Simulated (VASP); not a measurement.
# KNi2S2 (I4/mmm) in VASP: single point with PBEsol+U

Aim: the single point of KNi2S2 with PBEsol+U.

All numbers are computed with VASP 6.6.1; they aren't measurements. Logs are shortened: lines on timing, memory, paths and dates and some standing lists are left out, and cuts for length are marked.

**1. The cell of the first run**

It takes space group I4/mmm (No. 139, tetragonal). The conventional cell has a = 3.791 Å, b = 3.791 Å, c = 12.829 Å, α = 90.00°, β = 90.00°, γ = 90.00°. K (site symmetry 4/mmm) has 8 S at 3.23 Å and 8 Ni at 3.73 Å and 4 K at 3.79 Å within 4.2 Å. Within 3.1 Å of Ni (site symmetry -4m2) lie 4 S at 2.36 Å and 4 Ni at 2.68 Å. Within 3.1 Å of S (site symmetry 4mm) lie 4 Ni at 2.36 Å.

**2. Single point, PBEsol+U, collinear spin, antiferromagnetic start**

File INCAR:

```
PREC = Accurate
ENCUT = 520
EDIFF = 1E-6
ISMEAR = -1
SIGMA = 0.05
LREAL = F
LASPH = T
NELM = 150
ALGO = Normal
ISIF = 2
LWAVE = F
LCHARG = F
ISPIN = 2
MAGMOM = 0 0.97 -0.97 0 0
LORBIT = 11
LMAXMIX = 4
LDAU = T
LDAUTYPE = 2
LDAUL = -1 2 -1
LDAUU = 0 6 0
LDAUJ = 0 0 0
LDAUPRINT = 1
GGA = PS
NBANDS = 32
KPAR = 4
```

File KPOINTS:

```
regular mesh
0
Gamma
  14 14 14
```

File POSCAR:

```
KNi2S2
1.0
   -1.8955000000      1.8955000000      6.4145000000
    1.8955000000     -1.8955000000      6.4145000000
    1.8955000000      1.8955000000     -6.4145000000
K Ni S
1 2 2
Direct
    0.0000000000      0.0000000000      0.0000000000
    0.7500000000      0.2500000000      0.5000000000
    0.2500000000      0.7500000000      0.5000000000
    0.3600000000      0.3600000000      0.0000000000
    0.6400000000      0.6400000000      0.0000000000
```

Potentials or basis: VASP PAW PBE potentials, release 64 (K_sv, Ni, S).

Launch:

```bash
cat potpaw_PBE.64/K_sv/POTCAR potpaw_PBE.64/Ni/POTCAR potpaw_PBE.64/S/POTCAR > POTCAR
mpirun -np 4 vasp_std > vasp.out
```

OUTCAR:

```text
PREC = Accurate
   ENCUT = 520
   EDIFF = 1E-6
   ISMEAR = -1
   LREAL = F
   LASPH = T
   NELM = 150
   ISIF = 2
   ISPIN = 2
   LORBIT = 11
   GGA = PS

 ion  position               nearest neighbor table
   1  0.000  0.000  0.000-   5 3.23   5 3.23   5 3.23   4 3.23   5 3.23   4 3.23   4 3.23   4 3.23

   2  0.750  0.250  0.500-   4 2.36   5 2.36   4 2.36   5 2.36   3 2.68   3 2.68   3 2.68   3 2.68

   3  0.250  0.750  0.500-   4 2.36   5 2.36   4 2.36   5 2.36   2 2.68   2 2.68   2 2.68   2 2.68

   4  0.360  0.360  0.000-   2 2.36   3 2.36   3 2.36   2 2.36   1 3.23   1 3.23   1 3.23   1 3.23

   5  0.640  0.640  0.000-   3 2.36   2 2.36   2 2.36   3 2.36   1 3.23   1 3.23   1 3.23   1 3.23

  LATTYP: Found a body centered tetragonal cell.
 ALAT       =     3.7910000000
 C/A-ratio  =     3.3840675284

  Lattice vectors:

 A1 = (  -1.8955000000,   1.8955000000,   6.4145000000)
 A2 = (   1.8955000000,  -1.8955000000,   6.4145000000)
 A3 = (   1.8955000000,   1.8955000000,  -6.4145000000)

Analysis of symmetry for initial positions (statically):
=====================================================================
 Subroutine PRICEL returns:
 Original cell was already a primitive cell.

 Routine SETGRP: Setting up the symmetry group for a
 body centered tetragonal supercell.

 Subroutine GETGRP returns: Found 16 space group operations
 (whereof 16 operations were pure point group operations)
 out of a pool of 16 trial point group operations.

The static configuration has the point symmetry D_4h.

Analysis of symmetry for dynamics (positions and initial velocities):
=====================================================================
 Subroutine PRICEL returns:
 Original cell was already a primitive cell.

 Routine SETGRP: Setting up the symmetry group for a
 body centered tetragonal supercell.

 Subroutine GETGRP returns: Found 16 space group operations
 (whereof 16 operations were pure point group operations)
 out of a pool of 16 trial point group operations.

The dynamic configuration has the point symmetry D_4h.

Analysis of structural, dynamic, and magnetic symmetry:
=====================================================================
 Subroutine PRICEL returns:
 Original cell was already a primitive cell.

 Routine SETGRP: Setting up the symmetry group for a
 body centered tetragonal supercell.

 Subroutine GETGRP returns: Found 16 space group operations
 (whereof 16 operations were pure point group operations)
 out of a pool of 16 trial point group operations.

The overall configuration has the point symmetry D_4h.

 Subroutine INISYM returns: Found 16 space group operations
 (whereof 16 operations are pure point group operations),
 and found     1 'primitive' translations

----------------------------------------------------------------------------------------

                                     Primitive cell

  volume of cell :      92.1871

  direct lattice vectors                    reciprocal lattice vectors
    -1.895500000  1.895500000  6.414500000     0.000000000  0.263782643  0.077948398
     1.895500000 -1.895500000  6.414500000     0.263782643  0.000000000  0.077948398
     1.895500000  1.895500000 -6.414500000     0.263782643  0.263782643  0.000000000

  length of vectors
     6.952096860  6.952096860  6.952096860     0.275058604  0.275058604  0.373044991

  position of ions in fractional coordinates (direct lattice)
     0.000000000  0.000000000  0.000000000
     0.750000000  0.250000000  0.500000000
     0.250000000  0.750000000  0.500000000
     0.360000000  0.360000000  0.000000000
     0.640000000  0.640000000  0.000000000

  ion indices of the primitive-cell ions
   primitive index   ion index
                 1           1
                 2           2
                 3           3
                 4           4
[... 93 lines left out ...]
     AMIX_MAG =   1.60;   BMIX_MAG =  1.00
  volume/ion in A,a.u.               =      18.44       124.42
  Fermi-wavevector in a.u.,A,eV,Ry     =   1.249624  2.361447 21.246312  1.561560
  Thomas-Fermi vector in A             =   2.383656
   LORBIT       =     11    0 simple, 1 ext, 2 COOP (PROOUT), +10 PAW based schemes
 LDA+U is selected, type is set to LDAUTYPE =  2
   angular momentum for each species LDAUL =    -1    2   -1
   U (eV)           for each species LDAUU =   0.0  6.0  0.0
   J (eV)           for each species LDAUJ =   0.0  0.0  0.0
   GGA     = PS    functional components
   LHFCALC =     F    Hartree Fock is set to
   AEXX    =    0.0000 exact exchange contribution
   IVDW    =     0    specifies the selected vdW correction
   LEPSILON=     F    determine dielectric tensor
   LRPA    =     F    only Hartree local field effects (RPA)
 spin polarized calculation
  energy-cutoff  :      520.00
  volume of cell :       92.19
 maximum number of plane-waves:      2507
 NGX is ok and might be reduce to    54
   NGX = 25   NGY = 25   NGZ = 25

 number of electron      41.0000002 magnetization      -0.0000000

atom =   2  type =  2  l = 2

 onsite density matrix

spin component  1

  0.9556  0.0000  0.0000  0.0000 -0.0000
  0.0000  0.9795  0.0000  0.0000  0.0000
  0.0000  0.0000  0.9642  0.0000 -0.0000
  0.0000  0.0000  0.0000  0.9795 -0.0000
 -0.0000  0.0000 -0.0000 -0.0000  0.9573

spin component  2

  0.9568  0.0000  0.0000 -0.0000  0.0000
  0.0000  0.3777 -0.0000 -0.0000 -0.0000
  0.0000 -0.0000  0.9574 -0.0000  0.0000
 -0.0000 -0.0000 -0.0000  0.3777 -0.0000
  0.0000 -0.0000  0.0000 -0.0000  0.9619

 occupancies and eigenvectors

  o =  0.3777  v =  0.0000  0.0000  0.0000  0.0000  0.0000  0.0000 -0.0019  0.0000 -1.0000 -0.0000      0.0000  0.0000  0.0000  0.0000  0.0000  0.0000  0.0000  0.0000  0.0000  0.0000
  o =  0.3777  v =  0.0000  0.0000  0.0000  0.0000  0.0000  0.0000 -1.0000 -0.0000  0.0019  0.0000      0.0000  0.0000  0.0000  0.0000  0.0000  0.0000  0.0000  0.0000  0.0000  0.0000
  o =  0.9556  v =  1.0000  0.0000  0.0000  0.0000  0.0000  0.0000  0.0000  0.0000  0.0000  0.0000      0.0000  0.0000  0.0000  0.0000  0.0000  0.0000  0.0000  0.0000  0.0000  0.0000
  o =  0.9568  v =  0.0000  0.0000  0.0000  0.0000  0.0000  1.0000  0.0000  0.0000  0.0000  0.0000      0.0000  0.0000  0.0000  0.0000  0.0000  0.0000  0.0000  0.0000  0.0000  0.0000
  o =  0.9573  v =  0.0000  0.0000  0.0000 -0.0000 -1.0000  0.0000  0.0000  0.0000  0.0000  0.0000      0.0000  0.0000  0.0000  0.0000  0.0000  0.0000  0.0000  0.0000  0.0000  0.0000
  o =  0.9574  v =  0.0000  0.0000  0.0000  0.0000  0.0000  0.0000 -0.0000  1.0000  0.0000 -0.0000      0.0000  0.0000  0.0000  0.0000  0.0000  0.0000  0.0000  0.0000  0.0000  0.0000
  o =  0.9619  v =  0.0000  0.0000  0.0000  0.0000  0.0000  0.0000  0.0000 -0.0000  0.0000 -1.0000      0.0000  0.0000  0.0000  0.0000  0.0000  0.0000  0.0000  0.0000  0.0000  0.0000
  o =  0.9642  v =  0.0000 -0.0000 -1.0000 -0.0000 -0.0000  0.0000  0.0000  0.0000  0.0000  0.0000      0.0000  0.0000  0.0000  0.0000  0.0000  0.0000  0.0000  0.0000  0.0000  0.0000
  o =  0.9795  v =  0.0000  0.9854 -0.0000  0.1705  0.0000  0.0000  0.0000  0.0000  0.0000  0.0000      0.0000  0.0000  0.0000  0.0000  0.0000  0.0000  0.0000  0.0000  0.0000  0.0000
  o =  0.9795  v =  0.0000  0.1705  0.0000 -0.9854  0.0000  0.0000  0.0000  0.0000  0.0000  0.0000      0.0000  0.0000  0.0000  0.0000  0.0000  0.0000  0.0000  0.0000  0.0000  0.0000

atom =   3  type =  2  l = 2

 onsite density matrix

spin component  1

  0.9568  0.0000  0.0000  0.0000 -0.0000
  0.0000  0.3777  0.0000 -0.0000  0.0000
  0.0000  0.0000  0.9574 -0.0000  0.0000
  0.0000 -0.0000 -0.0000  0.3777 -0.0000
 -0.0000  0.0000  0.0000 -0.0000  0.9619

spin component  2

  0.9556 -0.0000  0.0000 -0.0000  0.0000
 -0.0000  0.9795 -0.0000  0.0000 -0.0000
  0.0000 -0.0000  0.9642 -0.0000  0.0000
 -0.0000  0.0000 -0.0000  0.9795  0.0000
  0.0000 -0.0000  0.0000  0.0000  0.9573

 occupancies and eigenvectors

  o =  0.3777  v =  0.0000  0.5329  0.0000 -0.8461 -0.0000  0.0000  0.0000  0.0000  0.0000  0.0000      0.0000  0.0000  0.0000  0.0000  0.0000  0.0000  0.0000  0.0000  0.0000  0.0000
  o =  0.3777  v =  0.0000  0.8461  0.0000  0.5329 -0.0000  0.0000  0.0000  0.0000  0.0000  0.0000      0.0000  0.0000  0.0000  0.0000  0.0000  0.0000  0.0000  0.0000  0.0000  0.0000
  o =  0.9556  v =  0.0000  0.0000  0.0000  0.0000  0.0000  1.0000  0.0000  0.0000  0.0000  0.0000      0.0000  0.0000  0.0000  0.0000  0.0000  0.0000  0.0000  0.0000  0.0000  0.0000
  o =  0.9568  v =  1.0000  0.0000  0.0000  0.0000  0.0000  0.0000  0.0000  0.0000  0.0000  0.0000      0.0000  0.0000  0.0000  0.0000  0.0000  0.0000  0.0000  0.0000  0.0000  0.0000
  o =  0.9573  v =  0.0000  0.0000  0.0000  0.0000  0.0000  0.0000  0.0000  0.0000 -0.0000  1.0000      0.0000  0.0000  0.0000  0.0000  0.0000  0.0000  0.0000  0.0000  0.0000  0.0000
  o =  0.9574  v =  0.0000 -0.0000  1.0000 -0.0000  0.0000  0.0000  0.0000  0.0000  0.0000  0.0000      0.0000  0.0000  0.0000  0.0000  0.0000  0.0000  0.0000  0.0000  0.0000  0.0000
  o =  0.9619  v =  0.0000  0.0000 -0.0000 -0.0000  1.0000  0.0000  0.0000  0.0000  0.0000  0.0000      0.0000  0.0000  0.0000  0.0000  0.0000  0.0000  0.0000  0.0000  0.0000  0.0000
  o =  0.9642  v =  0.0000  0.0000  0.0000  0.0000  0.0000  0.0000 -0.0000  1.0000  0.0000 -0.0000      0.0000  0.0000  0.0000  0.0000  0.0000  0.0000  0.0000  0.0000  0.0000  0.0000
  o =  0.9795  v =  0.0000  0.0000  0.0000  0.0000  0.0000  0.0000  0.3411  0.0000  0.9400  0.0000      0.0000  0.0000  0.0000  0.0000  0.0000  0.0000  0.0000  0.0000  0.0000  0.0000
  o =  0.9795  v =  0.0000  0.0000  0.0000  0.0000  0.0000  0.0000  0.9400  0.0000 -0.3411 -0.0000      0.0000  0.0000  0.0000  0.0000  0.0000  0.0000  0.0000  0.0000  0.0000  0.0000

 number of electron      41.0000002 magnetization       0.0000000

 Free energy of the ion-electron system (eV)
  ---------------------------------------------------
  ext. energy  EPLUGINS =         0.00000000
  ---------------------------------------------------
  free energy    TOTEN  =       -18.67050507 eV

  energy without entropy =      -18.65081807  energy(sigma->0) =      -18.66066157

 E-fermi :   4.8734     XC(G=0): -10.1821

 val. band max:        4.8696523535   @ k =  -0.2857   0.2857   0.0000
 cond. band min:       4.9012967208   @ k =  -0.3571   0.2857  -0.0000
 fundamental gap:      0.0316443672
 Fermi energy:         4.8734467076

 spin component 1

 k-point     1 :       0.0000    0.0000    0.0000
  band No.  band energies     occupation
      1     -25.2805      1.00000
      2      -9.2217      1.00000
      3      -9.0144      1.00000
      4      -8.7582      1.00000
      5      -8.7582      1.00000
      6      -7.7794      1.00000
[... 1673 lines left out ...]
     31      12.2541      0.00000
     32      13.0443      0.00000

 [... further k-points ...]

------------------------ aborting loop because EDIFF is reached ----------------------------------------

  FORCE on cell =-STRESS in cart. coord.  units (eV):
  Direction    XX          YY          ZZ          XY          YZ          ZX
  --------------------------------------------------------------------------------------
  -------------------------------------------------------------------------------------
  Total       -2.5857844     -2.5857844     -0.3297936      0.0000000      0.0000000      0.0000000
  in kB      -44.9399420    -44.9399420     -5.7316856      0.0000000      0.0000000      0.0000000
  external PRESSURE =     -31.8705232 kB  Pullay stress =       0.0000000 kB

 VOLUME and BASIS-vectors are now :
 -----------------------------------------------------------------------------
  energy-cutoff  :      520.00
  volume of cell :       92.19
      direct lattice vectors                 reciprocal lattice vectors
    -1.895500000  1.895500000  6.414500000     0.000000000  0.263782643  0.077948398
     1.895500000 -1.895500000  6.414500000     0.263782643  0.000000000  0.077948398
     1.895500000  1.895500000 -6.414500000     0.263782643  0.263782643  0.000000000

 POSITION                                       TOTAL-FORCE (eV/Angst)
 -----------------------------------------------------------------------------------
      0.00000      0.00000      0.00000        -0.000000     -0.000000      0.000000
      0.00000      1.89550      3.20725        -0.000000     -0.000000     -0.000000
      1.89550      0.00000      3.20725        -0.000000     -0.000000      0.000000
      0.00000      0.00000      4.61844         0.000000      0.000000     -0.837051
      0.00000      0.00000      8.21056         0.000000      0.000000      0.837051
 -----------------------------------------------------------------------------------
    total drift:                               -0.000000      0.000000      0.000000

  FREE ENERGIE OF THE ION-ELECTRON SYSTEM (eV)
  ---------------------------------------------------
  free  energy   TOTEN  =       -18.6705050708 eV

  energy  without entropy=      -18.6508180715  energy(sigma->0) =      -18.66066157

 total charge

# of ion       s       p       d       tot
------------------------------------------
    1        1.959   5.567   0.038   7.564
    2        0.381   0.427   8.439   9.247
    3        0.381   0.427   8.439   9.247
    4        1.315   2.374   0.000   3.689
    5        1.315   2.374   0.000   3.689
--------------------------------------------------
tot          5.352  11.169  16.916  33.436

 magnetization (x)

# of ion       s       p       d       tot
------------------------------------------
    1        0.000   0.000   0.000   0.000
    2        0.008   0.013   1.204   1.225
    3       -0.008  -0.013  -1.204  -1.225
    4        0.000   0.000   0.000   0.000
    5        0.000   0.000   0.000   0.000
--------------------------------------------------
tot          0.000   0.000   0.000   0.000
```

Run time: 27 min. Hardware: 4 MPI ranks of Intel Xeon Platinum 8259CL at 2.50GHz (Skylake/Cascade Lake), shared host; peak memory 1.3 GiB.

What came out:

| Quantity | Value |
| --- | --- |
| Free energy | -18.6705 eV |
| Pressure | -3.2 GPa |
| Largest force | 0.837 eV/Å |
| Net moment | 0.00 μB per cell |
| Site moments | K +0.00; Ni +1.23, -1.23; S +0.00 μB |
| Valence electrons inside the program's atomic spheres | K 7.56; Ni 9.25; S 3.69 |

Forces on the atoms (eV/Å):
```
K    0.000  0.000  0.000
Ni   0.000  0.000  0.000
Ni   0.000  0.000  0.000
S    0.000  0.000 -0.837
S    0.000  0.000  0.837
```

Stress tensor (GPa, compression positive):
```
-4.49  0.00  0.00
 0.00 -4.49  0.00
 0.00  0.00 -0.57
```

Levels at points of the mesh, in eV from the Fermi level:
Spin up:
| k point | band 17 | band 18 | band 19 | band 20 | band 21 | band 22 | band 23 | band 24 |
| --- | --- | --- | --- | --- | --- | --- | --- | --- |
| (0.00, 0.00, 0.00) | -2.75 | -1.92 | -1.92 | -0.38 | 1.06 | 1.06 | 1.72 | 3.39 |
| (0.50, 0.00, 0.00) | -2.72 | -2.36 | -1.42 | -1.14 | 0.20 | 0.80 | 3.20 | 3.96 |
| (0.50, 0.50, 0.00) | -2.89 | -2.78 | -2.60 | -2.28 | -0.67 | -0.56 | 3.28 | 4.40 |
| (0.50, 0.50, 0.50) | -2.75 | -1.91 | -1.91 | -1.83 | 1.10 | 1.10 | 2.65 | 3.08 |
Spin down:
```csv
k point,band 17,band 18,band 19,band 20,band 21,band 22,band 23,band 24
"(0.00, 0.00, 0.00)",-2.75,-1.92,-1.92,-0.38,1.06,1.06,1.72,3.39
"(0.50, 0.00, 0.00)",-2.72,-2.36,-1.42,-1.14,0.20,0.80,3.20,3.96
"(0.50, 0.50, 0.00)",-2.89,-2.78,-2.60,-2.28,-0.67,-0.56,3.28,4.40
"(0.50, 0.50, 0.50)",-2.75,-1.91,-1.91,-1.83,1.10,1.10,2.65,3.08
```

Eigenvalues of the final occupation matrices:
| site | spin | trace | eigenvalues |
| --- | --- | --- | --- |
| site 2 d | 1 | 4.84 | 0.96 0.96 0.96 0.98 0.98 |
| site 2 d | 2 | 3.63 | 0.38 0.38 0.96 0.96 0.96 |
| site 3 d | 1 | 3.63 | 0.38 0.38 0.96 0.96 0.96 |
| site 3 d | 2 | 4.84 | 0.96 0.96 0.96 0.98 0.98 |

Caveat: the cell stands under tension; the PAW data sets were made with another functional, which shifts forces and pressure a little.
